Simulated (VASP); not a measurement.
CsVBr3: single point with PBEsol+U

Crystal: CsVBr3.

```xyz
10
Lattice="7.5700 0.0000 0.0000 -3.7850 6.5558 0.0000 0.0000 0.0000 6.3200" Properties=species:S:1:pos:R:3 pbc="T T T"
Cs    0.0000    4.3705    4.7400
Cs    3.7850    2.1853    1.5800
V     0.0000    0.0000    0.0000
V     0.0000    0.0000    3.1600
Br    0.0000    2.0979    1.5800
Br    5.7532    1.0489    4.7400
Br    1.9682    5.5069    1.5800
Br    3.7850    4.4580    4.7400
Br   -1.9682    5.5069    1.5800
Br    1.8168    1.0489    4.7400
```

```
Program                : VASP 6.6.1
Task                   : single point
Functional             : PBEsol
Potentials or basis    : VASP PAW PBE potentials, release 64 (Cs_sv, V_sv, Br)
Cutoff                 : 520 eV
k mesh                 : 3 × 3 × 3
Occupations            : gaussian, width 0.05 eV
Spin                   : collinear spin, ferromagnetic start
Starting moments       : [0.0, 0.0, 2.82, 2.82, -0.01, -0.01, -0.01, -0.01, -0.01, -0.01] μB
Fixed moment           : 6 μB
Hubbard terms          : V d U = 3.0 eV
Dipole correction      : no
Further INCAR settings : ALGO = Normal; EDIFF = 1e-06; NBANDS = 58
```

| Item | Value |
| --- | --- |
| Pressure | 0.6 GPa |
| Largest force | 0.139 eV/Å |
| Net moment | 6.00 μB per cell |
| Site moments | Cs +0.00; V +2.68; Br -0.01 μB |
| Valence electrons inside the program's atomic spheres | Cs 6.56; V 11.35; Br 4.89 |

Forces in eV/Å, atoms in the order of the input:
```
Cs   0.000  0.000  0.000
Cs   0.000  0.000  0.000
V    0.000  0.000  0.000
V    0.000  0.000  0.000
Br   0.000  0.139  0.000
Br  -0.120  0.070  0.000
Br  -0.120 -0.070  0.000
Br   0.000 -0.139  0.000
Br   0.120 -0.070  0.000
Br   0.120  0.070  0.000
```

Stress tensor (GPa, compression positive):
```
0.24 0.00 0.00
0.00 0.24 0.00
0.00 0.00 1.18
```

Eigenvalues of the final occupation matrices:
| site | spin | trace | eigenvalues |
| --- | --- | --- | --- |
| site 3 d | 1 | 2.88 | 0.13 0.13 0.87 0.87 0.87 |
| site 3 d | 2 | 0.22 | 0.02 0.02 0.02 0.09 0.09 |
| site 4 d | 1 | 2.88 | 0.13 0.13 0.87 0.87 0.87 |
| site 4 d | 2 | 0.22 | 0.02 0.02 0.02 0.09 0.09 |

Run time: 3.3 min on 1 thread of AMD EPYC 9R14 (Zen 4) (shared host), peak memory 0.56 GiB.

Caveat: the PAW data sets were made with another functional, which shifts forces and pressure a little; spin-orbit coupling is left out, which moves the levels of the heavy elements; the total moment is fixed, so each spin has its own Fermi level and the state may be an excited one. The state reached can hang on the start; a lower one may exist.
